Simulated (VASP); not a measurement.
# LiFeAs (P4/nmm) in VASP: elastic constants with PBEsol

Aim: the elastic constants of LiFeAs with PBEsol.

Program: VASP 6.6.1. These are calculated values, not measurements. Logs are shortened: lines on timing, memory, paths and dates and some standing lists are left out, and cuts for length are marked.

## Step 1: The cell of the first run

Symmetry: P4/nmm, No. 129, tetragonal system. Conventional cell: a = 3.731 Å, b = 3.731 Å, c = 6.052 Å, α = 90.00°, β = 90.00°, γ = 90.00°. Within 3.5 Å of Li (site symmetry 4mm) lie 6 As at 2.67 to 3.38 Å and 4 Fe at 2.75 Å and 4 Li at 3.31 Å. Fe (site symmetry -4m2) has 4 As at 2.31 Å and 4 Fe at 2.64 Å and 4 Li at 2.75 Å within 3.0 Å. As (site symmetry 4mm) has 4 Fe at 2.31 Å and 5 Li at 2.67 to 2.72 Å within 3.0 Å.

## Step 2: Elastic constants, PBEsol

INCAR reads:

```
SYSTEM = LiFeAs
PREC     = Accurate       ! precision mode
ENCUT    = 600            ! plane-wave cutoff, eV
EDIFF    = 1E-8           ! SCF threshold, eV
ISMEAR   = 1              ! smearing method
SIGMA    = 0.25           ! smearing width, eV
LREAL    = .FALSE.        ! projectors in reciprocal space
LASPH    = .TRUE.         ! aspherical terms in the spheres
NELM     = 60             ! most SCF steps
ALGO     = Fast           ! electronic algorithm
ISIF     = 3              ! what is computed and relaxed
LWAVE    = .FALSE.        ! write WAVECAR
LCHARG   = .FALSE.        ! write CHGCAR
GGA      = PS             ! functional
NBANDS   = 25             ! bands
IBRION   = 6              ! ionic algorithm
NFREE    = 2            
POTIM    = 0.015          ! step
NSW      = 1              ! ionic steps
KPAR     = 4
```

KPOINTS reads:

```
regular mesh
0
G
  8 8 6
  0 0 0
```

POSCAR reads:

```
LiFeAs
1.0
    3.7310544403      0.0000000000      0.0000000000
    0.0000000000      3.7310544403      0.0000000000
    0.0000000000      0.0000000000      6.0517923419
Li Fe As
2 2 2
Direct
    0.5000000000      0.0000000000      0.6656361522
    0.0000000000      0.5000000000      0.3343638478
    0.0000000000      0.0000000000      0.0000000000
    0.5000000000      0.5000000000      0.0000000000
    0.5000000000      0.0000000000      0.2237275164
    0.0000000000      0.5000000000      0.7762724836
```

Potentials or basis: VASP PAW PBE potentials, release 64 (Li_sv, Fe, As).

Started as:

```bash
> cat potpaw_PBE.64/Li_sv/POTCAR potpaw_PBE.64/Fe/POTCAR potpaw_PBE.64/As/POTCAR > POTCAR
> mpirun -np 4 vasp_std > vasp.out
```

OUTCAR:

```text
SYSTEM = LiFeAs
   PREC = Accurate
   ENCUT = 600
   EDIFF = 1E-8
   ISMEAR = 1
   LREAL = .FALSE.
   LASPH = .TRUE.
   NELM = 60
   ISIF = 3
   GGA = PS
   IBRION = 6
   NFREE = 2
   POTIM = 0.015
   NSW = 1

 ion  position               nearest neighbor table
   1  0.500  0.000  0.666-   5 2.67   6 2.72   6 2.72   6 2.72   6 2.72   3 2.75   3 2.75   4 2.75
                             4 2.75
   2  0.000  0.500  0.334-   6 2.67   5 2.72   5 2.72   5 2.72   5 2.72   3 2.75   4 2.75   4 2.75
                             3 2.75
   3  0.000  0.000  0.000-   5 2.31   6 2.31   6 2.31   5 2.31   4 2.64   4 2.64   4 2.64   4 2.64
                             1 2.75   2 2.75   2 2.75   1 2.75
   4  0.500  0.500  0.000-   5 2.31   6 2.31   5 2.31   6 2.31   3 2.64   3 2.64   3 2.64   3 2.64
                             2 2.75   1 2.75   2 2.75   1 2.75
   5  0.500  0.000  0.224-   3 2.31   4 2.31   4 2.31   3 2.31   1 2.67   2 2.72   2 2.72   2 2.72
                             2 2.72
   6  0.000  0.500  0.776-   3 2.31   4 2.31   3 2.31   4 2.31   2 2.67   1 2.72   1 2.72   1 2.72
                             1 2.72

  LATTYP: Found a simple tetragonal cell.
 ALAT       =     3.7310544403
 C/A-ratio  =     1.6220059071

  Lattice vectors:

 A1 = (   3.7310544403,   0.0000000000,   0.0000000000)
 A2 = (   0.0000000000,   3.7310544403,   0.0000000000)
 A3 = (   0.0000000000,   0.0000000000,   6.0517923419)

Analysis of symmetry for initial positions (statically):
=====================================================================
 Subroutine PRICEL returns:
 Original cell was already a primitive cell.

 Routine SETGRP: Setting up the symmetry group for a
 simple tetragonal supercell.

 Subroutine GETGRP returns: Found 16 space group operations
 (whereof  8 operations were pure point group operations)
 out of a pool of 16 trial point group operations.

The static configuration has the point symmetry D_2d.
 The point group associated with its full space group is D_4h.

Analysis of symmetry for dynamics (positions and initial velocities):
=====================================================================
 Subroutine PRICEL returns:
 Original cell was already a primitive cell.

 Routine SETGRP: Setting up the symmetry group for a
 simple tetragonal supercell.

 Subroutine GETGRP returns: Found 16 space group operations
 (whereof  8 operations were pure point group operations)
 out of a pool of 16 trial point group operations.

The dynamic configuration has the point symmetry D_2d.
 The point group associated with its full space group is D_4h.

 Subroutine INISYM returns: Found 16 space group operations
 (whereof  8 operations are pure point group operations),
 and found     1 'primitive' translations

----------------------------------------------------------------------------------------

                                     Primitive cell

  volume of cell :      84.2456

  direct lattice vectors                    reciprocal lattice vectors
     3.731054440  0.000000000  0.000000000     0.268020747  0.000000000  0.000000000
     0.000000000  3.731054440  0.000000000     0.000000000  0.268020747  0.000000000
     0.000000000  0.000000000  6.051792342     0.000000000  0.000000000  0.165240303

  length of vectors
     3.731054440  3.731054440  6.051792342     0.268020747  0.268020747  0.165240303

  position of ions in fractional coordinates (direct lattice)
     0.500000000  0.000000000  0.665636152
     0.000000000  0.500000000  0.334363848
     0.000000000  0.000000000  0.000000000
     0.500000000  0.500000000  0.000000000
     0.500000000  0.000000000  0.223727516
     0.000000000  0.500000000  0.776272484

  ion indices of the primitive-cell ions
   primitive index   ion index
                 1           1
                 2           2
                 3           3
                 4           4
[... 105 lines left out ...]
 finite differences with symmetry
 non-spin polarized calculation
 RMM-DIIS sequential band-by-band and
 Methfessel and Paxton  Order N= 1 SIGMA  =   0.25
  energy-cutoff  :      600.00
  volume of cell :       84.25
 maximum number of plane-waves:      2856
 NGX is ok and might be reduce to    30
   NGX = 15   NGY = 15   NGZ = 25

--------------------------------------- Ionic step        1  -------------------------------------------

 number of electron      32.0000027 magnetization

 Free energy of the ion-electron system (eV)
  ---------------------------------------------------
  ext. energy  EPLUGINS =         0.00000000
  ---------------------------------------------------
  free energy    TOTEN  =       -34.85988846 eV

  energy without entropy =      -34.86634225  energy(sigma->0) =      -34.86203972

------------------------ aborting loop because EDIFF is reached ----------------------------------------

  FORCE on cell =-STRESS in cart. coord.  units (eV):
  Direction    XX          YY          ZZ          XY          YZ          ZX
  --------------------------------------------------------------------------------------
  -------------------------------------------------------------------------------------
  Total        0.2176508      0.2176508      0.1431711      0.0000000      0.0000000      0.0000000
  in kB        4.1392695      4.1392695      2.7228195      0.0000000      0.0000000      0.0000000
  external PRESSURE =       3.6671195 kB  Pullay stress =       0.0000000 kB
[... 101 lines left out ...]
  FREE ENERGIE OF THE ION-ELECTRON SYSTEM (eV)
  ---------------------------------------------------
  free  energy   TOTEN  =       -34.8431031872 eV

  energy  without entropy=      -34.8496149524  energy(sigma->0) =      -34.84527378

[... ionic steps 4 to 22 ...]

--------------------------------------- Ionic step       23  -------------------------------------------

 number of electron      32.0000027 magnetization

------------------------ aborting loop because EDIFF is reached ----------------------------------------
[... 75 lines left out ...]
--------------------------------------- Ionic step       25  -------------------------------------------

 number of electron      32.0000027 magnetization

 Free energy of the ion-electron system (eV)
  ---------------------------------------------------
  ext. energy  EPLUGINS =         0.00000000
  ---------------------------------------------------
  free energy    TOTEN  =       -34.85778756 eV

  energy without entropy =      -34.86418540  energy(sigma->0) =      -34.85992017

 E-fermi :   4.9227     XC(G=0): -10.5944

 val. band max:        4.9178854033   @ k =   0.0000   0.0000   0.5000
 cond. band min:       4.9454803672   @ k =   0.1250   0.1250   0.5000
 fundamental gap:      0.0275949639
 Fermi energy:         4.9226742477

 k-point     1 :       0.0000    0.0000    0.0000
  band No.  band energies     occupation
      1     -40.4813      2.00000
      2     -40.4744      2.00000
      3      -7.8179      2.00000
      4      -6.1916      2.00000
      5      -0.7538      2.00000
      6       0.6918      2.00000
[... 661 lines left out ...]
     24      11.4813      0.00000
     25      11.9200      0.00000

 [... further k-points ...]

------------------------ aborting loop because EDIFF is reached ----------------------------------------

  FORCE on cell =-STRESS in cart. coord.  units (eV):
  Direction    XX          YY          ZZ          XY          YZ          ZX
  --------------------------------------------------------------------------------------
  -------------------------------------------------------------------------------------
  Total        0.4090963      0.4090963      0.3417638      0.0000000      0.0000000      0.0000000
  in kB        7.7801680      7.7801680      6.4996413      0.0000000      0.0000000      0.0000000
  external PRESSURE =       7.3533257 kB  Pullay stress =       0.0000000 kB
[... 21 lines left out ...]
  FREE ENERGIE OF THE ION-ELECTRON SYSTEM (eV)
  ---------------------------------------------------
  free  energy   TOTEN  =       -34.8577875590 eV

  energy  without entropy=      -34.8641854003  energy(sigma->0) =      -34.85992017

 INTERNAL STRAIN TENSORS FROM STRAINED CELLS
 ============================================

 INTERNAL STRAIN TENSOR FOR ION    1 for displacements in x,y,z  (eV/Angst):
          X           Y           Z          XY          YZ          ZX
  --------------------------------------------------------------------------------
  x     0.00000     0.00000    -0.00000     0.00000     0.00000     1.42583
  y     0.00000     0.00000     0.00000     0.00000     1.42709     0.00000
  z     1.80178     1.80113     0.22798    -0.00162     0.00056    -0.00011

 INTERNAL STRAIN TENSORS FROM DISPLACED ATOMS
 ============================================

 INTERNAL STRAIN TENSOR FOR ION    1 for displacements in x,y,z  (eV/Angst):
          X           Y           Z          XY          YZ          ZX
  --------------------------------------------------------------------------------
  x     0.00000     0.00000     0.00000     0.00000     0.00000     1.41487
  y     0.00000     0.00000     0.00000     0.00000     1.41486     0.00000
  z     1.81882     1.81882     0.26684     0.00000     0.00000     0.00000

 INTERNAL STRAIN TENSOR FOR ION    6 for displacements in x,y,z  (eV/Angst):
          X           Y           Z          XY          YZ          ZX
  --------------------------------------------------------------------------------
  x     0.00000     0.00000     0.00000     0.00000     0.00000    11.59103
  y     0.00000     0.00000     0.00000     0.00000    11.59104     0.00000
  z    12.46362    12.46362    13.16212     0.00000     0.00000     0.00000

 Eigenvectors and eigenvalues of the dynamical matrix
 ----------------------------------------------------

   1 f  =   10.909299 THz    68.545146 2PiTHz  363.895041 cm-1    45.117215 meV
             X         Y         Z           dx          dy          dz
      1.865527  0.000000  4.028292     0.000000   -0.000000   -0.702670
      0.000000  1.865527  2.023501    -0.000000   -0.000000    0.702670
      0.000000  0.000000  0.000000    -0.000000   -0.000000   -0.000000
      1.865527  1.865527  0.000000     0.000000   -0.000000   -0.000000
      1.865527  0.000000  1.353952    -0.000000    0.000000    0.079084
      0.000000  1.865527  4.697840    -0.000000    0.000000   -0.079084
[... 145 lines left out ...]
  18 f/i=    0.005628 THz     0.035362 2PiTHz    0.187729 cm-1     0.023275 meV
             X         Y         Z           dx          dy          dz
      1.865527  0.000000  4.028292    -0.017397    0.158954    0.000000
      0.000000  1.865527  2.023501    -0.017397    0.158954    0.000000
      0.000000  0.000000  0.000000    -0.048952    0.447278    0.000000
      1.865527  1.865527  0.000000    -0.048952    0.447278    0.000000
      1.865527  0.000000  1.353952    -0.056738    0.518419    0.000000
      0.000000  1.865527  4.697840    -0.056738    0.518419    0.000000

--------------------------------------------------------------------------------------------------------

 ELASTIC MODULI CONTR FROM IONIC RELAXATION (kBar)
 Direction    XX          YY          ZZ          XY          YZ          ZX
 --------------------------------------------------------------------------------
 XX        -630.4523   -269.7299   -454.7620      0.0000      0.0000      0.0000
 YY        -269.7299   -630.4523   -454.7620      0.0000     -0.0000     -0.0000
 ZZ        -454.7620   -454.7620   -489.6911      0.0000      0.0000     -0.0000
 XY           0.0000      0.0000      0.0000      0.0000      0.0000      0.0000
 YZ           0.0000     -0.0000      0.0000      0.0000   -588.9767     -0.0000
 ZX           0.0000     -0.0000     -0.0000      0.0000     -0.0000   -588.9762
 --------------------------------------------------------------------------------

 TOTAL ELASTIC MODULI (kBar)
 Direction    XX          YY          ZZ          XY          YZ          ZX
 --------------------------------------------------------------------------------
 XX        1589.0792    409.9898    356.2572      0.0000      0.0000      0.0000
 YY         409.9898   1589.0792    356.2572      0.0000     -0.0000     -0.0000
 ZZ         356.2572    356.2572   1081.1747      0.0000      0.0000     -0.0000
 XY           0.0000      0.0000      0.0000    666.2100      0.0000      0.0000
 YZ           0.0000     -0.0000      0.0000      0.0000    299.1228     -0.0000
 ZX           0.0000     -0.0000     -0.0000      0.0000     -0.0000    299.1231
 --------------------------------------------------------------------------------
```

Wall time 21 min (4 MPI ranks of Intel Xeon 6975P-C (Granite Rapids), shared host); peak memory 0.63 GiB.

What came out:

| Quantity | Value |
| --- | --- |
| Voigt bulk modulus | 72 GPa |
| Highest phonon frequency at Γ, LO-TO splitting left out | 364 cm⁻¹ |

Phonon frequencies in cm⁻¹ (negative: imaginary):
```tsv
q point	frequencies
(0.000, 0.000, 0.000)	0 0 0 147 147 219 268 277 277 283 283 305 305 307 340 340 356 364
```

Elastic tensor in Voigt notation (GPa, in the Cartesian axes of the cell as first typed):
```
159  41  36   0   0   0
 41 159  36   0   0   0
 36  36 108   0   0   0
  0   0   0  30   0   0
  0   0   0   0  30   0
  0   0   0   0   0  67
```

Clamped-ion elastic tensor (GPa):
```
222  68  81   0   0   0
 68 222  81   0   0   0
 81  81 157   0   0   0
  0   0   0  89   0   0
  0   0   0   0  89   0
  0   0   0   0   0  67
```

Caveat: the cutoff is under 1.25 times the usual one of these potentials, so pressure, stress and relaxed cells hold a basis-set (Pulay) error; the PAW data sets were made with another functional, which shifts forces and pressure a little.
